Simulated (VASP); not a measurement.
# EuHg2 (P6/mmm) in VASP: notebook

The runs below take EuHg2 through single point, with LDA.

Everything below comes from runs of VASP 6.6.1. Logs are shortened: lines on timing, memory, paths and dates and some standing lists are left out, and cuts for length are marked.

### 1 The cell of the first run

It takes space group P6/mmm (No. 191, hexagonal). The conventional cell has a = 4.970 Å, b = 4.970 Å, c = 3.705 Å, α = 90.00°, β = 90.00°, γ = 120.00°. Within 4.5 Å of Eu (site symmetry 6/mmm) lie 12 Hg at 3.42 Å and 2 Eu at 3.71 Å. Within 3.8 Å of Hg (site symmetry -6m2) lie 5 Hg at 2.87 to 3.71 Å and 6 Eu at 3.42 Å.

### 2 Single point, LDA, collinear spin, ferromagnetic start

Contents of INCAR:

```
SYSTEM = EuHg2
PREC = Accurate
ENCUT = 520
EDIFF = 1E-6
ISMEAR = -1
SIGMA = 0.05
LREAL = .FALSE.
LASPH = .TRUE.
NELM = 150
ALGO = Normal
ISIF = 2
LWAVE = .FALSE.
LCHARG = .TRUE.
ISPIN = 2
MAGMOM = 6.8 0 0
LORBIT = 11
LMAXMIX = 6
GGA = CA
LELF = .TRUE.
LVHAR = .TRUE.
NBANDS = 32
```

Contents of KPOINTS:

```
Automatic mesh
0
G
  6 6 7
  0 0 0
```

Contents of POSCAR:

```
EuHg2
1.0
    4.9700000000      0.0000000000      0.0000000000
   -2.4850000000      4.3041462568      0.0000000000
    0.0000000000      0.0000000000      3.7050000000
Eu Hg
1 2
Direct
    0.0000000000      0.0000000000      0.0000000000
    0.3333333333      0.6666666667      0.5000000000
    0.6666666667      0.3333333333      0.5000000000
```

Potentials or basis: VASP PAW PBE potentials, release 64 (Eu, Hg).

Started as:

```
cat potpaw_PBE.64/Eu/POTCAR potpaw_PBE.64/Hg/POTCAR > POTCAR
mpirun -np 1 vasp_std > vasp.out
```

OUTCAR:

```text
SYSTEM = EuHg2
   PREC = Accurate
   ENCUT = 520
   EDIFF = 1E-6
   ISMEAR = -1
   LREAL = .FALSE.
   LASPH = .TRUE.
   NELM = 150
   ISIF = 2
   ISPIN = 2
   LORBIT = 11
   GGA = CA

 ion  position               nearest neighbor table
   1  0.000  0.000  0.000-   2 3.42   3 3.42   2 3.42   3 3.42   2 3.42   2 3.42   3 3.42   3 3.42
                             3 3.42   3 3.42   2 3.42   2 3.42
   2  0.333  0.667  0.500-   3 2.87   3 2.87   3 2.87   1 3.42   1 3.42   1 3.42   1 3.42   1 3.42
                             1 3.42
   3  0.667  0.333  0.500-   2 2.87   2 2.87   2 2.87   1 3.42   1 3.42   1 3.42   1 3.42   1 3.42
                             1 3.42

  LATTYP: Found a hexagonal cell.
 ALAT       =     4.9700000000
 C/A-ratio  =     0.7454728370

  Lattice vectors:

 A1 = (   4.9700000000,   0.0000000000,   0.0000000000)
 A2 = (  -2.4850000000,   4.3041462568,   0.0000000000)
 A3 = (   0.0000000000,   0.0000000000,   3.7050000000)

Analysis of symmetry for initial positions (statically):
=====================================================================
 Subroutine PRICEL returns:
 Original cell was already a primitive cell.

 Routine SETGRP: Setting up the symmetry group for a
 hexagonal supercell.

 Subroutine GETGRP returns: Found 24 space group operations
 (whereof 24 operations were pure point group operations)
 out of a pool of 24 trial point group operations.

The static configuration has the point symmetry D_6h.

Analysis of symmetry for dynamics (positions and initial velocities):
=====================================================================
 Subroutine PRICEL returns:
 Original cell was already a primitive cell.

 Routine SETGRP: Setting up the symmetry group for a
 hexagonal supercell.

 Subroutine GETGRP returns: Found 24 space group operations
 (whereof 24 operations were pure point group operations)
 out of a pool of 24 trial point group operations.

The dynamic configuration has the point symmetry D_6h.

Analysis of structural, dynamic, and magnetic symmetry:
=====================================================================
 Subroutine PRICEL returns:
 Original cell was already a primitive cell.

 Routine SETGRP: Setting up the symmetry group for a
 hexagonal supercell.

 Subroutine GETGRP returns: Found 24 space group operations
 (whereof 24 operations were pure point group operations)
 out of a pool of 24 trial point group operations.

The overall configuration has the point symmetry D_6h.

 Subroutine INISYM returns: Found 24 space group operations
 (whereof 24 operations are pure point group operations),
 and found     1 'primitive' translations

----------------------------------------------------------------------------------------

                                     Primitive cell

  volume of cell :      79.2559

  direct lattice vectors                    reciprocal lattice vectors
     4.970000000  0.000000000  0.000000000     0.201207243  0.116167056  0.000000000
    -2.485000000  4.304146257  0.000000000     0.000000000  0.232334112  0.000000000
     0.000000000  0.000000000  3.705000000     0.000000000  0.000000000  0.269905533

  length of vectors
     4.970000000  4.970000000  3.705000000     0.232334112  0.232334112  0.269905533

  position of ions in fractional coordinates (direct lattice)
     0.000000000  0.000000000  0.000000000
     0.333333333  0.666666667  0.500000000
     0.666666667  0.333333333  0.500000000

  ion indices of the primitive-cell ions
   primitive index   ion index
                 1           1
                 2           2
                 3           3

----------------------------------------------------------------------------------------

 KPOINTS: Automatic mesh

Automatic generation of k-mesh.
 Grid dimensions read from file:
 generate k-points for:    6    6    7

 Generating k-lattice:

  Cartesian coordinates                     Fractional coordinates (reciprocal lattice)
     0.033534541  0.019361176  0.000000000     0.166666667  0.000000000  0.000000000
     0.000000000  0.038722352  0.000000000     0.000000000  0.166666667  0.000000000
     0.000000000  0.000000000  0.038557933     0.000000000  0.000000000  0.142857143

  Length of vectors
     0.038722352  0.038722352  0.038557933

  Shift w.r.t. Gamma in fractional coordinates (k-lattice)
     0.000000000  0.000000000  0.000000000

 Subroutine IBZKPT returns following result:
 ===========================================

 Found     28 irreducible k-points:

 Following reciprocal coordinates:
            Coordinates               Weight
  0.000000  0.000000  0.000000      1.000000
  0.166667  0.000000  0.000000      6.000000
  0.333333  0.000000  0.000000      6.000000
  0.500000  0.000000  0.000000      3.000000
  0.166667  0.166667  0.000000      6.000000
  0.333333  0.166667  0.000000     12.000000
[... 16 lines left out ...]
  0.166667  0.000000  0.428571     12.000000
  0.333333  0.000000  0.428571     12.000000
 [... further k-points ...]
   k-points           NKPTS =     28   k-points in BZ     NKDIM =     28   number of bands    NBANDS=     32
   number of dos      NEDOS =    301   number of ions     NIONS =      3
   total plane-waves  NPLWV =  44800
   dimension x,y,z NGX =    40 NGY =   40 NGZ =   28
   dimension x,y,z NGXF=    80 NGYF=   80 NGZF=   56
   ions per type =               1   2
   NGX,Y,Z   is equivalent  to a cutoff of  13.38, 13.38, 12.56 a.u.
   NGXF,Y,Z  is equivalent  to a cutoff of  26.76, 26.76, 25.13 a.u.
 SYSTEM =  EuHg2
   PREC   = accura    normal or accurate (medium, high low for compatibility)
   ISTART =      0    job   : 0-new  1-cont  2-samecut
   ICHARG =      2    charge: 1-file 2-atom 10-const
   ISPIN  =      2    spin polarized calculation?
   LNONCOLLINEAR =      F non collinear calculations
   LSORBIT =      F    spin-orbit coupling
   LASPH  =      T    aspherical Exc in radial PAW
   ENCUT  =  520.0 eV  38.22 Ry    6.18 a.u.   9.24  9.24  6.89*2*pi/ulx,y,z
   NELM   =    150;   NELMIN=  2; NELMDL= -5     # of ELM steps
   EDIFF  = 0.1E-05   stopping-criterion for ELM
   LREAL  =      F    real-space projection
   EDIFFG = 0.1E-04   stopping-criterion for IOM
   NSW    =      0    number of steps for IOM
   IBRION =     -1    ionic relax: 0-MD 1-quasi-New 2-CG
   NFREE  =      0    steps in history (QN), initial steepest desc. (CG)
   ISIF   =      2    stress and relaxation
   ISYM   =      2    0-nonsym 1-usesym 2-fastsym
   POTIM  = 0.5000    time-step for ionic-motion
   TEBEG  =    0.0;   TEEND  =   0.0 temperature during run
   PSTRESS=    0.0 pullay stress
   NELECT =      41.0000    total number of electrons
   NUPDOWN=      -1.0000    fix difference up-down
   EMIN   =  10.00;   EMAX   =-10.00  energy-range for DOS
   EFERMI =   0.00;   METHOD = LEGACY
   ISMEAR =    -1;   SIGMA  =   0.05  broadening in eV -4-tet -1-fermi 0-gaus
   EFERMI_NEDOS =   21; number of points for ismear=-14 and -15
   IALGO  =     38    algorithm
   IMIX   =      4    mixing-type and parameters
     AMIX     =   0.40;   BMIX     =  1.00
     AMIX_MAG =   1.60;   BMIX_MAG =  1.00
  volume/ion in A,a.u.               =      26.42       178.28
  Fermi-wavevector in a.u.,A,eV,Ry     =   1.314192  2.483463 23.498640  1.727101
  Thomas-Fermi vector in A             =   2.444462
   LORBIT       =     11    0 simple, 1 ext, 2 COOP (PROOUT), +10 PAW based schemes
   GGA     = CA    functional components
   LHFCALC =     F    Hartree Fock is set to
   AEXX    =    0.0000 exact exchange contribution
   IVDW    =     0    specifies the selected vdW correction
   LEPSILON=     F    determine dielectric tensor
   LRPA    =     F    only Hartree local field effects (RPA)
 spin polarized calculation
  energy-cutoff  :      520.00
  volume of cell :       79.26
 maximum number of plane-waves:      2168
 NGX is ok and might be reduce to    40
   NGX = 19   NGY = 19   NGZ = 13

 number of electron      41.0000002 magnetization       6.9389734

 Free energy of the ion-electron system (eV)
  ---------------------------------------------------
  ext. energy  EPLUGINS =         0.00000000
  ---------------------------------------------------
  free energy    TOTEN  =       -15.13573567 eV

  energy without entropy =      -15.10882249  energy(sigma->0) =      -15.12227908

 E-fermi :   2.8176     XC(G=0): -10.7929

 val. band max:        2.8118074678   @ k =   0.3333   0.0000   0.0000
 cond. band min:       2.8499773687   @ k =   0.0000   0.0000   0.1429
 fundamental gap:      0.0381699009
 Fermi energy:         2.8176410477

 spin component 1

 k-point     1 :       0.0000    0.0000    0.0000
  band No.  band energies     occupation
      1     -38.4057      1.00000
      2     -17.3139      1.00000
      3     -17.3139      1.00000
      4     -17.1553      1.00000
      5      -5.7389      1.00000
      6      -4.7969      1.00000
[... 829 lines left out ...]
     31       8.8351      0.00000
     32       9.5249      0.00000

 [... further k-points ...]

 spin component 2

 k-point     1 :       0.0000    0.0000    0.0000
  band No.  band energies     occupation
      1     -35.6231      1.00000
      2     -15.2577      1.00000
      3     -15.2577      1.00000
      4     -15.0503      1.00000
      5      -5.6656      1.00000
      6      -4.7482      1.00000
[... 829 lines left out ...]
     31       9.4834      0.00000
     32      10.2712      0.00000

 [... further k-points ...]

------------------------ aborting loop because EDIFF is reached ----------------------------------------

  FORCE on cell =-STRESS in cart. coord.  units (eV):
  Direction    XX          YY          ZZ          XY          YZ          ZX
  --------------------------------------------------------------------------------------
  -------------------------------------------------------------------------------------
  Total       -2.1379694     -2.1379694     -1.6017606      0.0000000     -0.0000000      0.0000000
  in kB      -43.2195708    -43.2195708    -32.3799787      0.0000000     -0.0000000      0.0000000
  external PRESSURE =     -39.6063735 kB  Pullay stress =       0.0000000 kB

 VOLUME and BASIS-vectors are now :
 -----------------------------------------------------------------------------
  energy-cutoff  :      520.00
  volume of cell :       79.26
      direct lattice vectors                 reciprocal lattice vectors
     4.970000000  0.000000000  0.000000000     0.201207243  0.116167056  0.000000000
    -2.485000000  4.304146257  0.000000000     0.000000000  0.232334112  0.000000000
     0.000000000  0.000000000  3.705000000     0.000000000  0.000000000  0.269905533

 POSITION                                       TOTAL-FORCE (eV/Angst)
 -----------------------------------------------------------------------------------
      0.00000      0.00000      0.00000         0.000000      0.000000      0.000000
     -0.00000      2.86943      1.85250        -0.000000      0.000000      0.000000
      2.48500      1.43472      1.85250        -0.000000      0.000000      0.000000
 -----------------------------------------------------------------------------------
    total drift:                                0.000000     -0.000000      0.000000

  FREE ENERGIE OF THE ION-ELECTRON SYSTEM (eV)
  ---------------------------------------------------
  free  energy   TOTEN  =       -15.1357356661 eV

  energy  without entropy=      -15.1088224869  energy(sigma->0) =      -15.12227908

 total charge

# of ion       s       p       d       f       tot
--------------------------------------------------
    1        2.039   5.682   0.304   6.624  14.649
    2        0.867   0.423   9.256   0.000  10.547
    3        0.867   0.423   9.256   0.000  10.547
--------------------------------------------------
tot          3.773   6.528  18.817   6.624  35.742

 magnetization (x)

# of ion       s       p       d       f       tot
--------------------------------------------------
    1       -0.005  -0.086   0.067   6.601   6.578
    2       -0.013   0.008   0.000   0.000  -0.004
    3       -0.013   0.008   0.000   0.000  -0.004
--------------------------------------------------
tot         -0.030  -0.069   0.068   6.601   6.570
```

Run time: 83 s. Hardware: 1 thread of Intel Xeon 6975P-C (Granite Rapids), shared host; peak memory 0.27 GiB.

Results:

```yaml
Free_energy: -15.1357 eV
Pressure: -4.0 GPa
Net_moment: 6.94 μB per cell
Site_moments: Eu +6.58; Hg -0.00 μB
Valence_electrons_inside_the_program's_atomic_spheres: Eu 14.65; Hg 10.55
```

Caveat: the pressure is far from zero, so the cell isn’t at rest at this level; the potentials were made for another functional, which shifts forces and pressure; spin-orbit coupling is left out, which moves the levels of the heavy elements; semilocal functionals describe open f shells poorly, which spoils levels, moments and volumes. The state reached can hang on the start; a lower one may exist.

(Part 1 of 2 ends here.)
